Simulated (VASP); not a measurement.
# Y2H2C (P-3m1) in VASP: single point with r2SCAN

Aim: the single point of Y2H2C with r2SCAN.

Everything below comes from runs of VASP 6.6.1. Logs are shortened: lines on timing, memory, paths and dates and some standing lists are left out, and cuts for length are marked.

**1. The cell of the first run**

Symmetry: P-3m1, No. 164, trigonal system. The conventional cell has a = 3.363 Å, b = 3.363 Å, c = 5.518 Å, α = 90.00°, β = 90.00°, γ = 120.00°. Within 2.8 Å of Y (site symmetry 3m) lie 4 H at 2.10 to 2.15 Å and 3 C at 2.31 Å. Within 3.0 Å of H (site symmetry 3m) lie 4 Y at 2.10 to 2.15 Å and 3 H at 2.27 Å and 3 C at 2.91 Å. C (site symmetry -3m) has 6 Y at 2.31 Å and 6 H at 2.91 Å within 3.1 Å.

**2. Single point, r2SCAN (strain -0.080 along x and y, -0.080 along z)**

Contents of POSCAR:

```
Y2H2C
1.0
    3.3631510176      0.0000000000      0.0000000000
   -1.6815755088      2.9125742180      0.0000000000
    0.0000000000      0.0000000000      5.5175160000
Y H C
2 2 1
Direct
    0.3333333333      0.6666666667      0.2265000000
    0.6666666667      0.3333333333      0.7735000000
    0.3333333333      0.6666666667      0.6070000000
    0.6666666667      0.3333333333      0.3930000000
    0.0000000000      0.0000000000      0.0000000000
```

Contents of INCAR.step1:

```
SYSTEM = Y2H2C
  PREC = Accurate
  ENCUT = 660
  ISMEAR = 0
  SIGMA = 0.15
  LREAL = .FALSE.
  LASPH = .TRUE.
  NELM = 120
  NBANDS = 22
  GGA = PE
  ALGO = Normal
  EDIFF = 1E-5
  LWAVE = .TRUE.
  LCHARG = .FALSE.
  GGA_COMPAT = .FALSE.
```

Contents of INCAR.step2:

```
SYSTEM = Y2H2C
  PREC = Accurate
  ENCUT = 660
  EDIFF = 1E-6
  ISMEAR = 0
  SIGMA = 0.15
  LREAL = .FALSE.
  LASPH = .TRUE.
  NELM = 120
  ALGO = Normal
  ISIF = 2
  LWAVE = .FALSE.
  LCHARG = .FALSE.
  METAGGA = R2SCAN
  LMIXTAU = .TRUE.
  NBANDS = 22
  ISTART = 1
  GGA_COMPAT = .FALSE.
```

Contents of KPOINTS:

```
regular mesh
0
G
  18 18 8
  0 0 0
```

Potentials or basis: VASP PAW PBE potentials, release 64 (Y_sv, H, C).

On the command line:

```bash
$ cat potpaw_PBE.64/Y_sv/POTCAR potpaw_PBE.64/H/POTCAR potpaw_PBE.64/C/POTCAR > POTCAR
$ cp INCAR.step1 INCAR
$ mpirun -np 1 vasp_std > vasp.out
$ cp INCAR.step2 INCAR
$ mpirun -np 1 vasp_std > vasp.out
```

OUTCAR:

```text
SYSTEM = Y2H2C
   PREC = Accurate
   ENCUT = 660
   EDIFF = 1E-6
   ISMEAR = 0
   LREAL = .FALSE.
   LASPH = .TRUE.
   NELM = 120
   ISIF = 2
   METAGGA = R2SCAN
   ISTART = 1

 ion  position               nearest neighbor table
   1  0.333  0.667  0.227-   3 2.10   4 2.15   4 2.15   4 2.15   5 2.31   5 2.31   5 2.31   2 3.17
                             2 3.17   2 3.17   2 3.59   2 3.59   2 3.59
   2  0.667  0.333  0.773-   4 2.10   3 2.15   3 2.15   3 2.15   5 2.31   5 2.31   5 2.31   1 3.17
                             1 3.17   1 3.17   1 3.59   1 3.59   1 3.59
   3  0.333  0.667  0.607-   1 2.10   2 2.15   2 2.15   2 2.15
   4  0.667  0.333  0.393-   2 2.10   1 2.15   1 2.15   1 2.15
   5  0.000  0.000  0.000-   1 2.31   2 2.31   1 2.31   2 2.31   2 2.31   1 2.31

  LATTYP: Found a hexagonal cell.
 ALAT       =     3.3631510176
 C/A-ratio  =     1.6405793172

  Lattice vectors:

 A1 = (   3.3631510176,   0.0000000000,   0.0000000000)
 A2 = (  -1.6815755088,   2.9125742180,   0.0000000000)
 A3 = (   0.0000000000,   0.0000000000,   5.5175160000)

Analysis of symmetry for initial positions (statically):
=====================================================================
 Subroutine PRICEL returns:
 Original cell was already a primitive cell.

 Routine SETGRP: Setting up the symmetry group for a
 hexagonal supercell.

 Subroutine GETGRP returns: Found 12 space group operations
 (whereof 12 operations were pure point group operations)
 out of a pool of 24 trial point group operations.

The static configuration has the point symmetry D_3d.

Analysis of symmetry for dynamics (positions and initial velocities):
=====================================================================
 Subroutine PRICEL returns:
 Original cell was already a primitive cell.

 Routine SETGRP: Setting up the symmetry group for a
 hexagonal supercell.

 Subroutine GETGRP returns: Found 12 space group operations
 (whereof 12 operations were pure point group operations)
 out of a pool of 24 trial point group operations.

The dynamic configuration has the point symmetry D_3d.

 Subroutine INISYM returns: Found 12 space group operations
 (whereof 12 operations are pure point group operations),
 and found     1 'primitive' translations

----------------------------------------------------------------------------------------

                                     Primitive cell

  volume of cell :      54.0464
[... 95 lines left out ...]
   EDIFF  = 0.1E-05   stopping-criterion for ELM
   LREAL  =      F    real-space projection
   EDIFFG = 0.1E-04   stopping-criterion for IOM
   NSW    =      0    number of steps for IOM
   IBRION =     -1    ionic relax: 0-MD 1-quasi-New 2-CG
   NFREE  =      0    steps in history (QN), initial steepest desc. (CG)
   ISIF   =      2    stress and relaxation
   ISYM   =      2    0-nonsym 1-usesym 2-fastsym
   POTIM  = 0.5000    time-step for ionic-motion
   TEBEG  =    0.0;   TEEND  =   0.0 temperature during run
   PSTRESS=    0.0 pullay stress
   NELECT =      28.0000    total number of electrons
   NUPDOWN=      -1.0000    fix difference up-down
   EMIN   =  10.00;   EMAX   =-10.00  energy-range for DOS
   EFERMI =   0.00;   METHOD = LEGACY
   ISMEAR =     0;   SIGMA  =   0.15  broadening in eV -4-tet -1-fermi 0-gaus
   EFERMI_NEDOS =   21; number of points for ismear=-14 and -15
   IALGO  =     38    algorithm
   IMIX   =      4    mixing-type and parameters
     AMIX     =   0.40;   BMIX     =  1.00
     AMIX_MAG =   1.60;   BMIX_MAG =  1.00
  volume/ion in A,a.u.               =      10.81        72.94
  Fermi-wavevector in a.u.,A,eV,Ry     =   1.314837  2.484681 23.521695  1.728796
  Thomas-Fermi vector in A             =   2.445062
   LORBIT       =      0    0 simple, 1 ext, 2 COOP (PROOUT), +10 PAW based schemes
   METAGGA = R2SCAN    functional components
   LHFCALC =     F    Hartree Fock is set to
   AEXX    =    0.0000 exact exchange contribution
   IVDW    =     0    specifies the selected vdW correction
   LEPSILON=     F    determine dielectric tensor
   LRPA    =     F    only Hartree local field effects (RPA)
 non-spin polarized calculation
 Gauss-broadening in eV      SIGMA  =   0.15
  energy-cutoff  :      660.00
  volume of cell :       54.05
 maximum number of plane-waves:      2100
   NGX = 15   NGY = 15   NGZ = 23

 number of electron      28.0000001 magnetization

 Free energy of the ion-electron system (eV)
  ---------------------------------------------------
  ext. energy  EPLUGINS =         0.00000000
  ---------------------------------------------------
  free energy    TOTEN  =       -59.11952617 eV

  energy without entropy =      -59.11587573  energy(sigma->0) =      -59.11770095

 E-fermi :   4.3367     XC(G=0): -11.8828

 val. band max:        4.3138034077   @ k =   0.4444   0.0000   0.0000
 cond. band min:       4.3476141632   @ k =   0.4444   0.0556   0.1250
 fundamental gap:      0.0338107554
 Fermi energy:         4.3366706020

 k-point     1 :       0.0000    0.0000    0.0000
  band No.  band energies     occupation
      1     -37.5506      2.00000
      2     -37.3302      2.00000
      3     -17.9408      2.00000
      4     -16.6006      2.00000
      5     -16.6006      2.00000
      6     -16.4543      2.00000
[... 589 lines left out ...]
     21      12.3825      0.00000
     22      13.0611      0.00000

 [... further k-points ...]

------------------------ aborting loop because EDIFF is reached ----------------------------------------

  FORCE on cell =-STRESS in cart. coord.  units (eV):
  Direction    XX          YY          ZZ          XY          YZ          ZX
  --------------------------------------------------------------------------------------
  -------------------------------------------------------------------------------------
  Total       15.0561508     15.0561508     15.0142671      0.0000000     -0.0000000      0.0000000
  in kB      446.3315293    446.3315293    445.0899105      0.0000000     -0.0000000      0.0000000
  external PRESSURE =     445.9176563 kB  Pullay stress =       0.0000000 kB

 VOLUME and BASIS-vectors are now :
 -----------------------------------------------------------------------------
  energy-cutoff  :      660.00
  volume of cell :       54.05
      direct lattice vectors                 reciprocal lattice vectors
     3.363151018  0.000000000  0.000000000     0.297340201  0.171669445  0.000000000
    -1.681575509  2.912574218  0.000000000     0.000000000  0.343338890  0.000000000
     0.000000000  0.000000000  5.517516000     0.000000000  0.000000000  0.181240979

 POSITION                                       TOTAL-FORCE (eV/Angst)
 -----------------------------------------------------------------------------------
     -0.00000      1.94172      1.24972         0.000000     -0.000000      1.898158
      1.68158      0.97086      4.26780        -0.000000      0.000000     -1.898158
     -0.00000      1.94172      3.34913         0.000000      0.000000      0.080050
      1.68158      0.97086      2.16838        -0.000000      0.000000     -0.080050
      0.00000      0.00000      0.00000         0.000000      0.000000      0.000000
 -----------------------------------------------------------------------------------
    total drift:                                0.000000     -0.000000      0.000000

  FREE ENERGIE OF THE ION-ELECTRON SYSTEM (eV)
  ---------------------------------------------------
  free  energy   TOTEN  =       -59.1195261747 eV

  energy  without entropy=      -59.1158757310  energy(sigma->0) =      -59.11770095
```

OSZICAR.step1:

```text
N       E                     dE             d eps       ncg     rms          rms(c)
DAV:   1     0.131510492090E+03    0.13151E+03   -0.16475E+04 11704   0.152E+03
DAV:   2    -0.247479193963E+02   -0.15626E+03   -0.14966E+03 14442   0.320E+02
DAV:   3    -0.355255108381E+02   -0.10778E+02   -0.10711E+02 18634   0.590E+01
DAV:   4    -0.359999897175E+02   -0.47448E+00   -0.47415E+00 16108   0.112E+01
DAV:   5    -0.360084443709E+02   -0.84547E-02   -0.84544E-02 16650   0.128E+00    0.683E+01
DAV:   6    -0.301081620034E+02    0.59003E+01   -0.31080E+01 13048   0.260E+01    0.504E+01
DAV:   7    -0.300010926998E+02    0.10707E+00   -0.40725E+00 13608   0.910E+00    0.244E+01
DAV:   8    -0.299522407079E+02    0.48852E-01   -0.10414E+00 17486   0.491E+00    0.564E+00
DAV:   9    -0.299171378479E+02    0.35103E-01   -0.10375E-01 15156   0.183E+00    0.190E+00
DAV:  10    -0.299175175956E+02   -0.37975E-03   -0.23183E-02 17438   0.910E-01    0.908E-01
DAV:  11    -0.299172121952E+02    0.30540E-03   -0.44209E-03 14164   0.372E-01    0.157E-01
DAV:  12    -0.299171852227E+02    0.26973E-04   -0.65797E-04 14172   0.146E-01    0.855E-02
DAV:  13    -0.299171813864E+02    0.38363E-05   -0.69428E-05 14516   0.454E-02
   1 F= -.29917181E+02 E0= -.29914473E+02  d E =-.541705E-02
```

Run time: 16 min. Hardware: 1 thread of Intel Xeon 8259CL, shared host; peak memory 0.57 GiB.

What came out:

```yaml
Free_energy: -59.1195 eV
Pressure: 44.6 GPa
Largest_force: 1.898 eV/Å
Band_gap_on_the_k_mesh: zero (bands 14 and 15 overlap by 1.15 eV)
```

Forces on the atoms (eV/Å):
```
Y    0.000  0.000  1.898
Y    0.000  0.000 -1.898
H    0.000  0.000  0.080
H    0.000  0.000 -0.080
C    0.000  0.000  0.000
```

Stress tensor (GPa, compression positive):
```
44.63  0.00  0.00
 0.00 44.63  0.00
 0.00  0.00 44.51
```

Caveat: the cell differs from its parent crystal (strain -0.080 along x and y, -0.080 along z); the cell stands under pressure; the PAW data sets were made with another functional, which shifts forces and pressure a little.

The gap in the log of VASP goes by the Fermi energy; the results here count the filled bands.